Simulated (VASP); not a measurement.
# YSi2 (P6/mmm) in VASP: notebook, part 2 of 3

VASP 6.6.1. Earlier steps stand in the parts before.

## Step 3: Electric field gradients, PBEsol (equal xx and yy strain of -1 %)

INCAR

```
SYSTEM = YSi2
PREC = Accurate ; ENCUT = 520
EDIFF = 1E-8 ; ISMEAR = -1
SIGMA = 0.05 ; LREAL = .FALSE.
LASPH = .TRUE. ; NELM = 60
ALGO = Normal ; ISIF = 2
LWAVE = .FALSE. ; LCHARG = .FALSE.
GGA = PS ; LEFG = .TRUE.
NBANDS = 16
```

KPOINTS

```
Automatic mesh
0
G
  12 12 10
  0 0 0
```

POSCAR

```
YSi2
1.0
    3.7917011590      0.0000000000      0.0000000000
   -1.8958505794      3.2837095272      0.0000000000
    0.0000000000      0.0000000000      4.1400000000
Y Si
1 2
Direct
    0.0000000000      0.0000000000      0.0000000000
    0.3333333333      0.6666666667      0.5000000000
    0.6666666667      0.3333333333      0.5000000000
```

Potentials or basis: VASP PAW PBE potentials, release 64 (Y_sv, Si).

Command:

```console
$ cat potpaw_PBE.64/Y_sv/POTCAR potpaw_PBE.64/Si/POTCAR > POTCAR
$ mpirun -np 1 vasp_std > vasp.out
```

OUTCAR:

```text
SYSTEM = YSi2
   PREC = Accurate
   ENCUT = 520
   EDIFF = 1E-8
   ISMEAR = -1
   LREAL = .FALSE.
   LASPH = .TRUE.
   NELM = 60
   ISIF = 2
   GGA = PS

 ion  position               nearest neighbor table
   1  0.000  0.000  0.000-   2 3.01   3 3.01   2 3.01   3 3.01   2 3.01   2 3.01   3 3.01   3 3.01
                             3 3.01   3 3.01   2 3.01   2 3.01
   2  0.333  0.667  0.500-   3 2.19   3 2.19   3 2.19   1 3.01   1 3.01   1 3.01   1 3.01   1 3.01
                             1 3.01
   3  0.667  0.333  0.500-   2 2.19   2 2.19   2 2.19   1 3.01   1 3.01   1 3.01   1 3.01   1 3.01
                             1 3.01

  LATTYP: Found a hexagonal cell.
 ALAT       =     3.7917011590
 C/A-ratio  =     1.0918581994

  Lattice vectors:

 A1 = (   3.7917011590,   0.0000000000,   0.0000000000)
 A2 = (  -1.8958505794,   3.2837095272,   0.0000000000)
 A3 = (   0.0000000000,   0.0000000000,   4.1400000000)

Analysis of symmetry for initial positions (statically):
=====================================================================
[... 657 lines left out ...]
 POSITION                                       TOTAL-FORCE (eV/Angst)
 -----------------------------------------------------------------------------------
      0.00000      0.00000      0.00000         0.000000      0.000000      0.000000
     -0.00000      2.18914      2.07000        -0.000000      0.000000      0.000000
      1.89585      1.09457      2.07000         0.000000     -0.000000      0.000000
 -----------------------------------------------------------------------------------
    total drift:                               -0.000000      0.000000      0.000000

  FREE ENERGIE OF THE ION-ELECTRON SYSTEM (eV)
  ---------------------------------------------------
  free  energy   TOTEN  =       -19.7702318023 eV

  energy  without entropy=      -19.7564485578  energy(sigma->0) =      -19.76334018

 Electric field gradients (V/A^2)
---------------------------------------------------------------------
 ion       V_xx      V_yy      V_zz      V_xy      V_xz      V_yz
---------------------------------------------------------------------
   1      -0.325    -0.325     0.650    -0.000     0.000     0.000
   2       0.512     0.512    -1.024     0.000    -0.000    -0.000
   3       0.512     0.512    -1.024     0.000    -0.000    -0.000
---------------------------------------------------------------------

 Electric field gradients after diagonalization (V/A^2)
 (convention: |V_zz| > |V_xx| > |V_yy|)
----------------------------------------------------------------------
 ion       V_xx      V_yy      V_zz     asymmetry (V_yy - V_xx)/ V_zz
----------------------------------------------------------------------
   1      -0.325    -0.325     0.650       0.000
   2       0.512     0.512    -1.024       0.000
   3       0.512     0.512    -1.024       0.000
----------------------------------------------------------------------

           NMR quadrupolar parameters

 Cq : quadrupolar parameter    Cq=e*Q*V_zz/h
 eta: asymmetry parameters     (V_yy - V_xx)/ V_zz
 Q  : nuclear electric quadrupole moment in mb (millibarn)
----------------------------------------------------------------------
 ion       Cq(MHz)       eta       Q (mb)
----------------------------------------------------------------------
   1       0.002       0.000       1.000
   2      -0.002       0.000       1.000
   3      -0.002       0.000       1.000
----------------------------------------------------------------------
```

OSZICAR:

```text
N       E                     dE             d eps       ncg     rms          rms(c)
DAV:   1     0.469988786277E+02    0.46999E+02   -0.89254E+03  3648   0.108E+03
DAV:   2    -0.185205804822E+02   -0.65519E+02   -0.63870E+02  4800   0.205E+02
DAV:   3    -0.208276998929E+02   -0.23071E+01   -0.22934E+01  5568   0.289E+01
DAV:   4    -0.208703615643E+02   -0.42662E-01   -0.42653E-01  4680   0.387E+00
DAV:   5    -0.208711035997E+02   -0.74204E-03   -0.74202E-03  5416   0.413E-01    0.281E+01
DAV:   6    -0.198643267138E+02    0.10068E+01   -0.22973E+00  4544   0.710E+00    0.199E+01
DAV:   7    -0.198015458494E+02    0.62781E-01   -0.10072E+00  5392   0.495E+00    0.533E+00
DAV:   8    -0.197745851380E+02    0.26961E-01   -0.34483E-01  4288   0.293E+00    0.478E-01
DAV:   9    -0.197708849990E+02    0.37001E-02   -0.40636E-02  4280   0.983E-01    0.272E-01
DAV:  10    -0.197702177282E+02    0.66727E-03   -0.30988E-03  4584   0.325E-01    0.214E-01
DAV:  11    -0.197702415536E+02   -0.23825E-04   -0.21052E-04  4512   0.105E-01    0.973E-02
DAV:  12    -0.197702316367E+02    0.99169E-05   -0.34920E-05  4856   0.363E-02    0.270E-02
DAV:  13    -0.197702322052E+02   -0.56844E-06   -0.41577E-06  4624   0.144E-02    0.772E-03
DAV:  14    -0.197702319822E+02    0.22298E-06   -0.81134E-07  4912   0.513E-03    0.669E-03
DAV:  15    -0.197702318369E+02    0.14535E-06   -0.68626E-08  4160   0.194E-03    0.218E-03
DAV:  16    -0.197702317984E+02    0.38440E-07   -0.86052E-09  3328   0.629E-04    0.439E-04
DAV:  17    -0.197702318023E+02   -0.39206E-08   -0.15782E-09  2304   0.213E-04
   1 F= -.19770232E+02 E0= -.19763340E+02  d E =-.137832E-01
```

stdout:

```text
POSCAR found type information on POSCAR Y Si
 POSCAR found :  2 types and       3 ions
 scaLAPACK will be used
 -----------------------------------------------------------------------------
|                                                                             |
|                                                                             |
|     You enforced a specific xc type in the INCAR file but a different       |
|     I HOPE YOU KNOW WHAT YOU ARE DOING!                                     |
|                                                                             |
 -----------------------------------------------------------------------------

 LDA part: xc-table for (Slater+PW92), standard interpolation
 POSCAR, INCAR and KPOINTS ok, starting setup
 FFT: planning ... GRIDC
 FFT: planning ... GRID_SOFT
 FFT: planning ... GRID
 WAVECAR not read
 entering main loop
ion   1

ion   2

ion   3
```

It took 2.2 min on 1 thread of Oxide Virtual Turin-like, shared host; peak memory 0.21 GiB.

Results:

| Quantity | Value |
| --- | --- |
| Free energy | -19.7702 eV |
| Pressure | 12.8 GPa |
| Band gap on the k mesh | zero (an odd number of electrons rules out a gap without spin polarisation) |
| Largest electric field gradient by atom | Y +0.7; Si -1.0 V/Å² |

Levels at points of the mesh, in eV from the Fermi level:
```csv
k point,band 5,band 6,band 7,band 8,band 9,band 10,band 11,band 12,band 13,band 14
"(0.00, 0.00, 0.00)",-13.12,-3.37,-3.37,-3.28,-2.16,0.37,1.22,1.22,2.57,2.57
"(0.50, 0.00, 0.00)",-10.25,-9.31,-4.18,-3.50,-2.75,0.29,1.20,2.17,2.79,3.89
"(0.00, 0.00, 0.50)",-12.11,-6.66,-2.65,-2.65,-0.93,-0.93,0.63,0.63,1.43,2.05
"(0.50, 0.00, 0.50)",-10.65,-8.36,-4.85,-3.66,-3.33,-0.31,2.60,4.24,4.33,4.43
```

Electric field gradients, principal values (V/Å²):
```csv
atom,least,middle,greatest (by size)
1 Y,-0.325,-0.325,0.650
2 Si,0.512,0.512,-1.024
3 Si,0.512,0.512,-1.024
```

Caveat: the cell differs from its parent crystal (equal xx and yy strain of -1 %); the stress differs along the axes, from -1 to 20 GPa; without QUAD_EFG the Cq values of the log hold for a quadrupole moment of 1 mb, not for the nuclei; the PAW data sets were made with another functional, which shifts forces and pressure a little.

## Step 4: Electric field gradients, PBEsol (equal xx and yy strain of +1 %)

INCAR

```
  PREC = Accurate
  ENCUT = 520
  EDIFF = 1E-8
  ISMEAR = -1
  SIGMA = 0.05
  LREAL = F
  LASPH = T
  NELM = 100
  ALGO = Normal
  ISIF = 2
  LWAVE = F
  LCHARG = F
  GGA = PS
  LEFG = T
  NBANDS = 16
```

KPOINTS

```
regular mesh
0
Gamma
  12 12 10
```

POSCAR

```
YSi2
1.0
    3.8683011824      0.0000000000      0.0000000000
   -1.9341505912      3.3500470934      0.0000000000
    0.0000000000      0.0000000000      4.1400000000
Y Si
1 2
Direct
    0.0000000000      0.0000000000      0.0000000000
    0.3333333333      0.6666666667      0.5000000000
    0.6666666667      0.3333333333      0.5000000000
```

Potentials or basis: VASP PAW PBE potentials, release 64 (Y_sv, Si).

Command:

```console
$ cat potpaw_PBE.64/Y_sv/POTCAR potpaw_PBE.64/Si/POTCAR > POTCAR
$ mpirun -np 1 vasp_std > vasp.out
```

OUTCAR:

```text
PREC = Accurate
   ENCUT = 520
   EDIFF = 1E-8
   ISMEAR = -1
   LREAL = F
   LASPH = T
   NELM = 100
   ISIF = 2
   GGA = PS

 ion  position               nearest neighbor table
   1  0.000  0.000  0.000-   2 3.05   3 3.05   2 3.05   3 3.05   2 3.05   2 3.05   3 3.05   3 3.05
                             3 3.05   3 3.05   2 3.05   2 3.05
   2  0.333  0.667  0.500-   3 2.23   3 2.23   3 2.23   1 3.05   1 3.05   1 3.05   1 3.05   1 3.05
                             1 3.05
   3  0.667  0.333  0.500-   2 2.23   2 2.23   2 2.23   1 3.05   1 3.05   1 3.05   1 3.05   1 3.05
                             1 3.05

  LATTYP: Found a hexagonal cell.
 ALAT       =     3.8683011824
 C/A-ratio  =     1.0702372449

  Lattice vectors:

 A1 = (   3.8683011824,   0.0000000000,   0.0000000000)
 A2 = (  -1.9341505912,   3.3500470934,   0.0000000000)
 A3 = (   0.0000000000,   0.0000000000,   4.1400000000)

Analysis of symmetry for initial positions (statically):
=====================================================================
 Subroutine PRICEL returns:
 Original cell was already a primitive cell.

 Routine SETGRP: Setting up the symmetry group for a
 hexagonal supercell.

 Subroutine GETGRP returns: Found 24 space group operations
 (whereof 24 operations were pure point group operations)
 out of a pool of 24 trial point group operations.

The static configuration has the point symmetry D_6h.

Analysis of symmetry for dynamics (positions and initial velocities):
=====================================================================
 Subroutine PRICEL returns:
[... 168 lines left out ...]
      1     -34.8314      2.00000
      2     -14.9472      2.00000
      3     -14.8066      2.00000
      4     -14.8066      2.00000
      5      -5.1399      2.00000
      6       4.3230      2.00000
[... 433 lines left out ...]
      3     -14.9237      2.00000
      4     -14.8518      2.00000
      5      -3.6487      2.00000
      6       0.2787      2.00000
[... 8 lines left out ...]
     15      12.7018      0.00000
     16      13.5892      0.00000

 [... further k-points ...]
[... 5 lines left out ...]
  --------------------------------------------------------------------------------------
  -------------------------------------------------------------------------------------
  Total        3.7527570      3.7527570     -1.0948626      0.0000000      0.0000000      0.0000000
  in kB      112.0700310    112.0700310    -32.6963057      0.0000000      0.0000000      0.0000000
  external PRESSURE =      63.8145854 kB  Pullay stress =       0.0000000 kB

 VOLUME and BASIS-vectors are now :
 -----------------------------------------------------------------------------
  energy-cutoff  :      520.00
  volume of cell :       53.65
      direct lattice vectors                 reciprocal lattice vectors
     3.868301182  0.000000000  0.000000000     0.258511412  0.149251633  0.000000000
    -1.934150591  3.350047093  0.000000000     0.000000000  0.298503266  0.000000000
     0.000000000  0.000000000  4.140000000     0.000000000  0.000000000  0.241545894

 POSITION                                       TOTAL-FORCE (eV/Angst)
 -----------------------------------------------------------------------------------
      0.00000      0.00000      0.00000        -0.000000      0.000000     -0.000000
     -0.00000      2.23336      2.07000        -0.000000     -0.000000     -0.000000
      1.93415      1.11668      2.07000         0.000000      0.000000      0.000000
 -----------------------------------------------------------------------------------
    total drift:                                0.000000     -0.000000      0.000000

  FREE ENERGIE OF THE ION-ELECTRON SYSTEM (eV)
  ---------------------------------------------------
  free  energy   TOTEN  =       -19.9711060747 eV

  energy  without entropy=      -19.9566414162  energy(sigma->0) =      -19.96387375

 Electric field gradients (V/A^2)
---------------------------------------------------------------------
 ion       V_xx      V_yy      V_zz      V_xy      V_xz      V_yz
---------------------------------------------------------------------
   1       2.756     2.756    -5.511     0.000     0.000     0.000
   2       2.608     2.608    -5.215    -0.000     0.000     0.000
   3       2.608     2.608    -5.215    -0.000     0.000     0.000
---------------------------------------------------------------------

 Electric field gradients after diagonalization (V/A^2)
 (convention: |V_zz| > |V_xx| > |V_yy|)
----------------------------------------------------------------------
 ion       V_xx      V_yy      V_zz     asymmetry (V_yy - V_xx)/ V_zz
----------------------------------------------------------------------
   1       2.756     2.756    -5.511       0.000
   2       2.608     2.608    -5.215       0.000
   3       2.608     2.608    -5.215       0.000
----------------------------------------------------------------------

           NMR quadrupolar parameters

 Cq : quadrupolar parameter    Cq=e*Q*V_zz/h
 eta: asymmetry parameters     (V_yy - V_xx)/ V_zz
 Q  : nuclear electric quadrupole moment in mb (millibarn)
----------------------------------------------------------------------
 ion       Cq(MHz)       eta       Q (mb)
----------------------------------------------------------------------
   1      -0.013       0.000       1.000
   2      -0.013       0.000       1.000
   3      -0.013       0.000       1.000
----------------------------------------------------------------------
```

OSZICAR:

```text
N       E                     dE             d eps       ncg     rms          rms(c)
DAV:   1     0.463961932929E+02    0.46396E+02   -0.88949E+03  3648   0.108E+03
DAV:   2    -0.186499328601E+02   -0.65046E+02   -0.63296E+02  4816   0.205E+02
DAV:   3    -0.209780755488E+02   -0.23281E+01   -0.23112E+01  5592   0.289E+01
DAV:   4    -0.210240255721E+02   -0.45950E-01   -0.45941E-01  4696   0.401E+00
DAV:   5    -0.210250018894E+02   -0.97632E-03   -0.97630E-03  5584   0.456E-01    0.267E+01
DAV:   6    -0.200672271398E+02    0.95777E+00   -0.21524E+00  4576   0.679E+00    0.190E+01
DAV:   7    -0.200023280347E+02    0.64899E-01   -0.10029E+00  5376   0.487E+00    0.508E+00
DAV:   8    -0.199759338696E+02    0.26394E-01   -0.35429E-01  4256   0.293E+00    0.440E-01
DAV:   9    -0.199719055554E+02    0.40283E-02   -0.45728E-02  4280   0.103E+00    0.297E-01
DAV:  10    -0.199710971440E+02    0.80841E-03   -0.32715E-03  4536   0.330E-01    0.232E-01
DAV:  11    -0.199711128385E+02   -0.15695E-04   -0.27493E-04  4808   0.116E-01    0.911E-02
DAV:  12    -0.199711051806E+02    0.76579E-05   -0.38794E-05  4616   0.433E-02    0.372E-02
DAV:  13    -0.199711063883E+02   -0.12077E-05   -0.40483E-06  4168   0.146E-02    0.684E-03
DAV:  14    -0.199711062760E+02    0.11226E-06   -0.13146E-06  4680   0.638E-03    0.641E-03
DAV:  15    -0.199711061384E+02    0.13766E-06   -0.87181E-08  4192   0.210E-03    0.255E-03
DAV:  16    -0.199711060765E+02    0.61922E-07   -0.12860E-08  3536   0.862E-04    0.445E-04
DAV:  17    -0.199711060747E+02    0.17940E-08   -0.17029E-09  2200   0.252E-04
   1 F= -.19971106E+02 E0= -.19963874E+02  d E =-.144647E-01
```

Wall time 2.4 min (1 thread of Oxide Virtual Turin-like, shared host); peak memory 0.23 GiB.

What came out:

* Free energy: -19.9711 eV
* Pressure: 6.4 GPa
* Band gap on the k mesh: zero (an odd number of electrons rules out a gap without spin polarisation)
* Largest electric field gradient by atom: Y -5.5; Si -5.2 V/Å²

Levels at points of the mesh, in eV from the Fermi level:
| k point | band 7 | band 8 | band 9 | band 10 | band 11 | band 12 |
| --- | --- | --- | --- | --- | --- | --- |
| (0.00, 0.00, 0.00) | -3.34 | -3.08 | -1.97 | -0.05 | 1.19 | 1.19 |
| (0.50, 0.00, 0.00) | -4.10 | -3.24 | -2.67 | 0.38 | 1.26 | 2.18 |
| (0.00, 0.00, 0.50) | -2.61 | -2.61 | -0.93 | -0.93 | 0.63 | 0.63 |
| (0.50, 0.00, 0.50) | -4.73 | -3.55 | -3.31 | -0.34 | 2.73 | 4.10 |

Electric field gradients, principal values (V/Å²):
```
atom  least  middle  greatest (by size)
 1 Y  2.756   2.756              -5.511
2 Si  2.608   2.608              -5.215
3 Si  2.608   2.608              -5.215
```

Caveat: the cell differs from its parent crystal (equal xx and yy strain of +1 %); the stress differs along the axes, from -3 to 11 GPa; without QUAD_EFG the Cq values of the log hold for a quadrupole moment of 1 mb, not for the nuclei; the PAW data sets were made with another functional, which shifts forces and pressure a little.

(Part 2 of 3 ends here.)
